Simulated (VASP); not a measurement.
# BePd (P4/mmm) in VASP: a series of runs

BePd is run at these levels: PBEsol; tasks: single point.

Everything below comes from runs of VASP 6.6.1. Logs are shortened: lines on timing, memory, paths and dates and some standing lists are left out, and cuts for length are marked.

**1. The cell of the first run**

It takes space group P4/mmm (No. 123, tetragonal). The conventional cell has a = 2.771 Å, b = 2.771 Å, c = 2.729 Å, α = 90.00°, β = 90.00°, γ = 90.00°. Within 3.2 Å of Be (site symmetry 4/mmm) lie 8 Pd at 2.39 Å and 6 Be at 2.73 to 2.77 Å. Pd (site symmetry 4/mmm) has 8 Be at 2.39 Å and 6 Pd at 2.73 to 2.77 Å within 3.2 Å.

**2. Single point, PBEsol (strain -0.015 along x and y, -0.030 along z)**

File INCAR:

```
PREC = Accurate
ENCUT = 520
EDIFF = 1E-7
ISMEAR = 0
SIGMA = 0.15
LREAL = F
LASPH = T
NELM = 100
ALGO = Normal
ISIF = 2
LWAVE = F
LCHARG = T
GGA = PS
LELF = T
LVHAR = T
NBANDS = 13
```

File KPOINTS:

```
Automatic mesh
0
Gamma
  16 16 16
```

File POSCAR:

```
BePd
1.0
    2.7708050000      0.0000000000      0.0000000000
    0.0000000000      2.7708050000      0.0000000000
    0.0000000000      0.0000000000      2.7286100000
Be Pd
1 1
Direct
    0.0000000000      0.0000000000      0.0000000000
    0.5000000000      0.5000000000      0.5000000000
```

Potentials or basis: VASP PAW PBE potentials, release 64 (Be, Pd).

Run with:

```
cat potpaw_PBE.64/Be/POTCAR potpaw_PBE.64/Pd/POTCAR > POTCAR
mpirun -np 1 vasp_std > vasp.out
```

OUTCAR:

```text
PREC = Accurate
   ENCUT = 520
   EDIFF = 1E-7
   ISMEAR = 0
   LREAL = F
   LASPH = T
   NELM = 100
   ISIF = 2
   GGA = PS

 ion  position               nearest neighbor table
   1  0.000  0.000  0.000-   2 2.39   2 2.39   2 2.39   2 2.39   2 2.39   2 2.39   2 2.39   2 2.39

   2  0.500  0.500  0.500-   1 2.39   1 2.39   1 2.39   1 2.39   1 2.39   1 2.39   1 2.39   1 2.39

  LATTYP: Found a simple tetragonal cell.
 ALAT       =     2.7708050000
 C/A-ratio  =     0.9847715736

  Lattice vectors:

 A1 = (   2.7708050000,   0.0000000000,   0.0000000000)
 A2 = (   0.0000000000,   2.7708050000,   0.0000000000)
 A3 = (   0.0000000000,   0.0000000000,   2.7286100000)

Analysis of symmetry for initial positions (statically):
=====================================================================
 Subroutine PRICEL returns:
 Original cell was already a primitive cell.

 Routine SETGRP: Setting up the symmetry group for a
 simple tetragonal supercell.

 Subroutine GETGRP returns: Found 16 space group operations
 (whereof 16 operations were pure point group operations)
 out of a pool of 16 trial point group operations.

The static configuration has the point symmetry D_4h.

Analysis of symmetry for dynamics (positions and initial velocities):
=====================================================================
 Subroutine PRICEL returns:
 Original cell was already a primitive cell.

 Routine SETGRP: Setting up the symmetry group for a
 simple tetragonal supercell.

 Subroutine GETGRP returns: Found 16 space group operations
 (whereof 16 operations were pure point group operations)
 out of a pool of 16 trial point group operations.

The dynamic configuration has the point symmetry D_4h.

 Subroutine INISYM returns: Found 16 space group operations
 (whereof 16 operations are pure point group operations),
 and found     1 'primitive' translations

----------------------------------------------------------------------------------------

                                     Primitive cell

  volume of cell :      20.9485

  direct lattice vectors                    reciprocal lattice vectors
     2.770805000  0.000000000  0.000000000     0.360905946  0.000000000  0.000000000
     0.000000000  2.770805000  0.000000000     0.000000000  0.360905946  0.000000000
     0.000000000  0.000000000  2.728610000     0.000000000  0.000000000  0.366486966

  length of vectors
     2.770805000  2.770805000  2.728610000     0.360905946  0.360905946  0.366486966

  position of ions in fractional coordinates (direct lattice)
     0.000000000  0.000000000  0.000000000
     0.500000000  0.500000000  0.500000000

  ion indices of the primitive-cell ions
   primitive index   ion index
                 1           1
                 2           2

----------------------------------------------------------------------------------------

 KPOINTS: Automatic mesh

Automatic generation of k-mesh.
 Grid dimensions read from file:
 generate k-points for:   16   16   16

 Generating k-lattice:

  Cartesian coordinates                     Fractional coordinates (reciprocal lattice)
     0.022556622  0.000000000  0.000000000     0.062500000  0.000000000  0.000000000
     0.000000000  0.022556622  0.000000000     0.000000000  0.062500000  0.000000000
     0.000000000  0.000000000  0.022905435     0.000000000  0.000000000  0.062500000

  Length of vectors
     0.022556622  0.022556622  0.022905435

  Shift w.r.t. Gamma in fractional coordinates (k-lattice)
     0.000000000  0.000000000  0.000000000

 Subroutine IBZKPT returns following result:
 ===========================================

 Found    405 irreducible k-points:

 Following reciprocal coordinates:
            Coordinates               Weight
  0.000000  0.000000  0.000000      1.000000
  0.062500  0.000000  0.000000      4.000000
  0.125000  0.000000  0.000000      4.000000
  0.187500  0.000000  0.000000      4.000000
  0.250000  0.000000  0.000000      4.000000
  0.312500  0.000000  0.000000      4.000000
[... 16 lines left out ...]
  0.437500  0.125000  0.000000      8.000000
  0.500000  0.125000  0.000000      4.000000
 [... further k-points ...]
   k-points           NKPTS =    405   k-points in BZ     NKDIM =    405   number of bands    NBANDS=     13
   number of dos      NEDOS =    301   number of ions     NIONS =      2
   total plane-waves  NPLWV =  11520
   dimension x,y,z NGX =    24 NGY =   24 NGZ =   20
   dimension x,y,z NGXF=    48 NGYF=   48 NGZF=   40
   ions per type =               1   1
   NGX,Y,Z   is equivalent  to a cutoff of  14.40, 14.40, 12.19 a.u.
   NGXF,Y,Z  is equivalent  to a cutoff of  28.80, 28.80, 24.37 a.u.
 SYSTEM =  unknown system
   PREC   = accura    normal or accurate (medium, high low for compatibility)
   ISTART =      0    job   : 0-new  1-cont  2-samecut
   ICHARG =      2    charge: 1-file 2-atom 10-const
   ISPIN  =      1    spin polarized calculation?
   LNONCOLLINEAR =      F non collinear calculations
   LSORBIT =      F    spin-orbit coupling
   LASPH  =      T    aspherical Exc in radial PAW
   ENCUT  =  520.0 eV  38.22 Ry    6.18 a.u.   5.15  5.15  5.07*2*pi/ulx,y,z
   NELM   =    100;   NELMIN=  2; NELMDL= -5     # of ELM steps
   EDIFF  = 0.1E-06   stopping-criterion for ELM
   LREAL  =      F    real-space projection
   EDIFFG = 0.1E-05   stopping-criterion for IOM
   NSW    =      0    number of steps for IOM
   IBRION =     -1    ionic relax: 0-MD 1-quasi-New 2-CG
   NFREE  =      0    steps in history (QN), initial steepest desc. (CG)
   ISIF   =      2    stress and relaxation
   ISYM   =      2    0-nonsym 1-usesym 2-fastsym
   POTIM  = 0.5000    time-step for ionic-motion
   TEBEG  =    0.0;   TEEND  =   0.0 temperature during run
   PSTRESS=    0.0 pullay stress
   NELECT =      12.0000    total number of electrons
   NUPDOWN=      -1.0000    fix difference up-down
   EMIN   =  10.00;   EMAX   =-10.00  energy-range for DOS
   EFERMI =   0.00;   METHOD = LEGACY
   ISMEAR =     0;   SIGMA  =   0.15  broadening in eV -4-tet -1-fermi 0-gaus
   EFERMI_NEDOS =   21; number of points for ismear=-14 and -15
   IALGO  =     38    algorithm
   IMIX   =      4    mixing-type and parameters
     AMIX     =   0.40;   BMIX     =  1.00
     AMIX_MAG =   1.60;   BMIX_MAG =  1.00
  volume/ion in A,a.u.               =      10.47        70.68
  Fermi-wavevector in a.u.,A,eV,Ry     =   1.359620  2.569309 25.151264  1.848566
  Thomas-Fermi vector in A             =   2.486352
   LORBIT       =      0    0 simple, 1 ext, 2 COOP (PROOUT), +10 PAW based schemes
   GGA     = PS    functional components
   LHFCALC =     F    Hartree Fock is set to
   AEXX    =    0.0000 exact exchange contribution
   IVDW    =     0    specifies the selected vdW correction
   LEPSILON=     F    determine dielectric tensor
   LRPA    =     F    only Hartree local field effects (RPA)
 non-spin polarized calculation
 Gauss-broadening in eV      SIGMA  =   0.15
  energy-cutoff  :      520.00
  volume of cell :       20.95
 maximum number of plane-waves:       586
 NGX is ok and might be reduce to    24
   NGX = 11   NGY = 11   NGZ = 11

 number of electron      12.0000004 magnetization

 Free energy of the ion-electron system (eV)
  ---------------------------------------------------
  ext. energy  EPLUGINS =         0.00000000
  ---------------------------------------------------
  free energy    TOTEN  =       -11.18566447 eV

  energy without entropy =      -11.17751696  energy(sigma->0) =      -11.18159071

 E-fermi :  10.7321     XC(G=0): -12.8233

 val. band max:       10.7296126453   @ k =   0.5000   0.2500   0.1250
 cond. band min:      10.7383175236   @ k =   0.3125   0.3125   0.4375
 fundamental gap:      0.0087048784
 Fermi energy:        10.7320642107

 k-point     1 :       0.0000    0.0000    0.0000
  band No.  band energies     occupation
      1       0.5492      2.00000
      2       4.6176      2.00000
      3       4.6695      2.00000
      4       8.2077      2.00000
      5       8.2868      2.00000
      6       8.2868      2.00000
      7      16.0191      0.00000
      8      16.0191      0.00000
      9      16.4915      0.00000
     10      25.3840      0.00000
     11      25.5131      0.00000
     12      28.6323      0.00000
     13      34.4664      0.00000

 k-point     2 :       0.0625    0.0000    0.0000
  band No.  band energies     occupation
      1       0.6272      2.00000
      2       4.6399      2.00000
      3       4.7071      2.00000
      4       8.1225      2.00000
      5       8.2073      2.00000
      6       8.2924      2.00000
      7      15.7291      0.00000
      8      16.1769      0.00000
      9      16.6418      0.00000
     10      25.3124      0.00000
     11      25.7324      0.00000
     12      28.6526      0.00000
     13      34.3050      0.00000

 k-point     3 :       0.1250    0.0000    0.0000
  band No.  band energies     occupation
      1       0.8552      2.00000
      2       4.6968      2.00000
      3       4.8232      2.00000
      4       7.8930      2.00000
      5       7.9922      2.00000
      6       8.3085      2.00000
      7      14.9845      0.00000
      8      16.6244      0.00000
      9      17.0697      0.00000
     10      24.8916      0.00000
     11      26.4053      0.00000
     12      28.8004      0.00000
     13      33.3911      0.00000
[... 305 lines left out ...]
 k-point    23 :       0.4375    0.1250    0.0000
  band No.  band energies     occupation
      1       3.3677      2.00000
      2       5.0906      2.00000
      3       5.3520      2.00000
      4       6.7841      2.00000
      5       7.0828      2.00000
      6       8.2287      2.00000
      7      10.8699      0.19363
      8      19.3263      0.00000
      9      21.0345      0.00000
     10      23.0028      0.00000
     11      24.5302      0.00000
     12      27.2249      0.00000
     13      27.5087      0.00000

 k-point    24 :       0.5000    0.1250    0.0000
  band No.  band energies     occupation
      1       3.5342      2.00000
      2       5.0245      2.00000
      3       5.3455      2.00000
      4       6.7359      2.00000
      5       7.1763      2.00000
      6       8.2367      2.00000
      7      10.6478      1.57328
      8      19.5951      0.00000
      9      21.2825      0.00000
     10      22.8837      0.00000
     11      24.2300      0.00000
     12      26.8881      0.00000
     13      27.4171      0.00000

 [... further k-points ...]

------------------------ aborting loop because EDIFF is reached ----------------------------------------

  FORCE on cell =-STRESS in cart. coord.  units (eV):
  Direction    XX          YY          ZZ          XY          YZ          ZX
  --------------------------------------------------------------------------------------
  -------------------------------------------------------------------------------------
  Total        1.1918464      1.1918464      1.3847161      0.0000000      0.0000000      0.0000000
  in kB       91.1543693     91.1543693    105.9053573      0.0000000      0.0000000      0.0000000
  external PRESSURE =      96.0713653 kB  Pullay stress =       0.0000000 kB

 VOLUME and BASIS-vectors are now :
 -----------------------------------------------------------------------------
  energy-cutoff  :      520.00
  volume of cell :       20.95
      direct lattice vectors                 reciprocal lattice vectors
     2.770805000  0.000000000  0.000000000     0.360905946  0.000000000  0.000000000
     0.000000000  2.770805000  0.000000000     0.000000000  0.360905946  0.000000000
     0.000000000  0.000000000  2.728610000     0.000000000  0.000000000  0.366486966

 POSITION                                       TOTAL-FORCE (eV/Angst)
 -----------------------------------------------------------------------------------
      0.00000      0.00000      0.00000         0.000000      0.000000      0.000000
      1.38540      1.38540      1.36431         0.000000      0.000000      0.000000
 -----------------------------------------------------------------------------------
    total drift:                                0.000000     -0.000000     -0.000000

  FREE ENERGIE OF THE ION-ELECTRON SYSTEM (eV)
  ---------------------------------------------------
  free  energy   TOTEN  =       -11.1856644724 eV

  energy  without entropy=      -11.1775169566  energy(sigma->0) =      -11.18159071
```

It took 43 s on 1 thread of Intel Xeon 8259CL, shared host; peak memory 0.24 GiB.

Results:

```
Free energy            : -11.1857 eV
Pressure               : 9.6 GPa
Band gap on the k mesh : zero (bands 6 and 7 overlap by 6.39 eV)
```

Stress tensor (GPa, compression positive):
```
 9.12  0.00  0.00
 0.00  9.12  0.00
 0.00  0.00 10.59
```

Levels at points of the mesh, in eV from the Fermi level:
```tsv
k point	band 4	band 5	band 6	band 7	band 8	band 9
(0.00, 0.00, 0.00)	-2.52	-2.45	-2.45	5.29	5.29	5.76
(0.50, 0.00, 0.00)	-4.23	-4.07	-2.29	-0.06	10.54	10.78
(0.50, 0.50, 0.00)	-3.52	-2.17	-2.17	-1.39	5.68	6.43
(0.00, 0.00, 0.50)	-4.26	-4.26	-2.35	0.19	10.60	10.60
(0.50, 0.00, 0.50)	-3.61	-2.11	-2.03	-1.30	5.91	6.59
(0.50, 0.50, 0.50)	-1.30	-1.20	5.01	5.70	5.70	5.73
```

Caveat: the cell differs from its parent crystal (strain -0.015 along x and y, -0.030 along z); the cell stands under pressure; the PAW data sets were made with another functional, which shifts forces and pressure a little.

**3. Single point, PBEsol (strain -0.030 along x and y, +0.015 along z)**

File INCAR:

```
SYSTEM = BePd
  ALGO = Fast
  EDIFF = 1E-6
  ENCUT = 520
  GGA = PS
  ISIF = 2
  ISMEAR = 0
  LASPH = .True.
  LCHARG = .True.
  LELF = .True.
  LREAL = .False.
  LVHAR = .True.
  LWAVE = .False.
  NBANDS = 13
  NELM = 100
  PREC = Accurate
  SIGMA = 0.15
```

File KPOINTS:

```
k-points
0
Gamma
  16 16 16
  0 0 0
```

File POSCAR:

```
BePd
1.0
    2.7286100000      0.0000000000      0.0000000000
    0.0000000000      2.7286100000      0.0000000000
    0.0000000000      0.0000000000      2.8551950000
Be Pd
1 1
Direct
    0.0000000000      0.0000000000      0.0000000000
    0.5000000000      0.5000000000      0.5000000000
```

Potentials or basis: VASP PAW PBE potentials, release 64 (Be, Pd).

Run with:

```
cat potpaw_PBE.64/Be/POTCAR potpaw_PBE.64/Pd/POTCAR > POTCAR
mpirun -np 1 vasp_std > vasp.out
```

Run time: 48 s. Hardware: 1 thread of Intel Xeon 8259CL, shared host; peak memory 0.23 GiB.

The run converged. Its results:

- Free energy: -11.1995 eV
- Pressure: 6.6 GPa
- Band gap on the k mesh: zero (bands 6 and 7 overlap by 6.37 eV)

Stress tensor (GPa, compression positive):
```
7.15 0.00 0.00
0.00 7.15 0.00
0.00 0.00 5.39
```

Levels at points of the mesh, in eV from the Fermi level:
| k point | band 2 | band 3 | band 4 | band 5 | band 6 | band 7 | band 8 | band 9 | band 10 | band 11 |
| --- | --- | --- | --- | --- | --- | --- | --- | --- | --- | --- |
| (0.00, 0.00, 0.00) | -6.00 | -5.86 | -2.45 | -2.45 | -2.24 | 4.58 | 5.94 | 5.94 | 14.27 | 14.88 |
| (0.50, 0.00, 0.00) | -5.32 | -4.67 | -4.39 | -3.94 | -2.27 | 0.31 | 10.21 | 10.88 | 11.29 | 14.05 |
| (0.50, 0.50, 0.00) | -4.88 | -3.71 | -3.71 | -1.80 | -1.80 | -1.10 | 6.23 | 6.76 | 8.41 | 15.51 |
| (0.00, 0.00, 0.50) | -5.58 | -5.14 | -3.86 | -3.86 | -2.12 | -0.42 | 10.70 | 10.70 | 11.65 | 15.36 |
| (0.50, 0.00, 0.50) | -5.27 | -3.46 | -3.28 | -2.20 | -1.97 | -1.36 | 5.59 | 6.31 | 9.31 | 16.40 |
| (0.50, 0.50, 0.50) | -6.69 | -6.69 | -1.32 | -1.05 | 5.01 | 5.68 | 5.75 | 5.75 | 6.83 | 6.83 |

Caveat: the cell differs from its parent crystal (strain -0.030 along x and y, +0.015 along z); the cell stands under pressure; the PAW data sets were made with another functional, which shifts forces and pressure a little.

**4. Single point, PBEsol (strain -0.030 along x and y, +0.030 along z)**

File INCAR:

```
SYSTEM = BePd
PREC = Accurate
ENCUT = 520
EDIFF = 1E-6
ISMEAR = 0
SIGMA = 0.15
LREAL = .False.
LASPH = .True.
NELM = 80
ALGO = Fast
ISIF = 2
LWAVE = .False.
LCHARG = .False.
GGA = PS
NBANDS = 13
```

File KPOINTS:

```
regular mesh
0
Gamma
  16 16 16
  0 0 0
```

POSCAR: that of step 3 with these lines changed.

```diff
@@ -4,3 +4,3 @@
     0.0000000000      2.7286100000      0.0000000000
-    0.0000000000      0.0000000000      2.8551950000
+    0.0000000000      0.0000000000      2.8973900000
 Be Pd
```

Run with:

```
cat potpaw_PBE.64/Be/POTCAR potpaw_PBE.64/Pd/POTCAR > POTCAR
mpirun -np 1 vasp_std > vasp.out
```

It took 57 s on 1 thread of Intel Xeon 8259CL, shared host; peak memory 0.23 GiB.

The run converged. Its results:

* Free energy: -11.2063 eV
* Pressure: 3.6 GPa
* Band gap on the k mesh: zero (bands 6 and 7 overlap by 6.34 eV)

Stress tensor (GPa, compression positive):
```
4.72 0.00 0.00
0.00 4.72 0.00
0.00 0.00 1.41
```

Levels at points of the mesh, in eV from the Fermi level:
| k point | band 2 | band 3 | band 4 | band 5 | band 6 | band 7 | band 8 | band 9 | band 10 | band 11 |
| --- | --- | --- | --- | --- | --- | --- | --- | --- | --- | --- |
| (0.00, 0.00, 0.00) | -5.88 | -5.72 | -2.41 | -2.41 | -2.13 | 4.32 | 6.09 | 6.09 | 13.99 | 14.87 |
| (0.50, 0.00, 0.00) | -5.18 | -4.54 | -4.39 | -3.80 | -2.22 | 0.39 | 10.03 | 10.90 | 11.23 | 13.68 |
| (0.50, 0.50, 0.00) | -4.69 | -3.69 | -3.69 | -1.66 | -1.66 | -1.01 | 6.29 | 6.75 | 8.23 | 15.26 |
| (0.00, 0.00, 0.50) | -5.49 | -5.16 | -3.71 | -3.71 | -2.03 | -0.56 | 10.65 | 10.65 | 11.74 | 15.39 |
| (0.50, 0.00, 0.50) | -5.18 | -3.37 | -3.14 | -2.18 | -1.89 | -1.36 | 5.48 | 6.16 | 9.40 | 16.43 |
| (0.50, 0.50, 0.50) | -6.52 | -6.52 | -1.34 | -0.96 | 4.98 | 5.66 | 5.76 | 5.76 | 6.70 | 6.70 |

Caveat: the cell differs from its parent crystal (strain -0.030 along x and y, +0.030 along z); the cell stands under pressure; the PAW data sets were made with another functional, which shifts forces and pressure a little.

**5. Single point, PBEsol (strain +0.000 along x and y, -0.030 along z)**

File INCAR:

```
PREC = Accurate
ENCUT = 520
EDIFF = 1E-6
ISMEAR = 0
SIGMA = 0.15
LREAL = False
LASPH = True
NELM = 80
ALGO = Normal
ISIF = 2
LWAVE = False
LCHARG = True
GGA = PS
LELF = True
LVHAR = True
NBANDS = 13
```

File KPOINTS:

```
Automatic mesh
0
Gamma
  16 16 16
```

File POSCAR:

```
BePd
1.0
    2.8130000000      0.0000000000      0.0000000000
    0.0000000000      2.8130000000      0.0000000000
    0.0000000000      0.0000000000      2.7286100000
Be Pd
1 1
Direct
    0.0000000000      0.0000000000      0.0000000000
    0.5000000000      0.5000000000      0.5000000000
```

Run with:

```
cat potpaw_PBE.64/Be/POTCAR potpaw_PBE.64/Pd/POTCAR > POTCAR
mpirun -np 1 vasp_std > vasp.out
```

Run time: 52 s. Hardware: 1 thread of Intel Xeon 8259CL, shared host; peak memory 0.23 GiB.

It converged, with:

- Free energy: -11.2077 eV
- Pressure: 3.1 GPa
- Band gap on the k mesh: zero (bands 6 and 7 overlap by 6.31 eV)

Stress tensor (GPa, compression positive):
```
1.92 0.00 0.00
0.00 1.92 0.00
0.00 0.00 5.58
```

Levels at points of the mesh, in eV from the Fermi level:
```
           k point  band 4  band 5  band 6  band 7  band 8  band 9
(0.00, 0.00, 0.00)   -2.47   -2.32   -2.32    5.13    5.13    6.05
(0.50, 0.00, 0.00)   -4.09   -3.78   -2.18   -0.13   10.26   10.74
(0.50, 0.50, 0.00)   -3.29   -2.09   -2.09   -1.39    5.36    6.12
(0.00, 0.00, 0.50)   -4.14   -4.14   -2.29    0.35   10.39   10.39
(0.50, 0.00, 0.50)   -3.46   -1.97   -1.81   -1.23    5.82    6.42
(0.50, 0.50, 0.50)   -1.30   -1.11    4.92    5.64    5.64    5.70
```

Caveat: the cell differs from its parent crystal (strain +0.000 along x and y, -0.030 along z); the cell stands under pressure; the PAW data sets were made with another functional, which shifts forces and pressure a little.

**6. Summary**

| cell | gap on the mesh (eV) | pressure (GPa) |
| --- | --- | --- |
| a = 2.771, b = 2.771, c = 2.729 Å, 2 atoms | none | 9.6 |
| a = 2.729, b = 2.729, c = 2.855 Å, 2 atoms | none | 6.6 |
| a = 2.729, b = 2.729, c = 2.897 Å, 2 atoms | none | 3.6 |
| a = 2.813, b = 2.813, c = 2.729 Å, 2 atoms | none | 3.1 |

Alike in all rows: task single point; level PBEsol; potentials or basis VASP PAW PBE potentials, release 64 (Be, Pd); no spin polarisation; k mesh 16 × 16 × 16; cutoff (eV) 520; smearing gaussian 0.15 eV.

Caveats: the cell stands under pressure; the PAW data sets were made with another functional, which shifts forces and pressure a little.

Absolute energies hang on the potentials; compare differences alone.
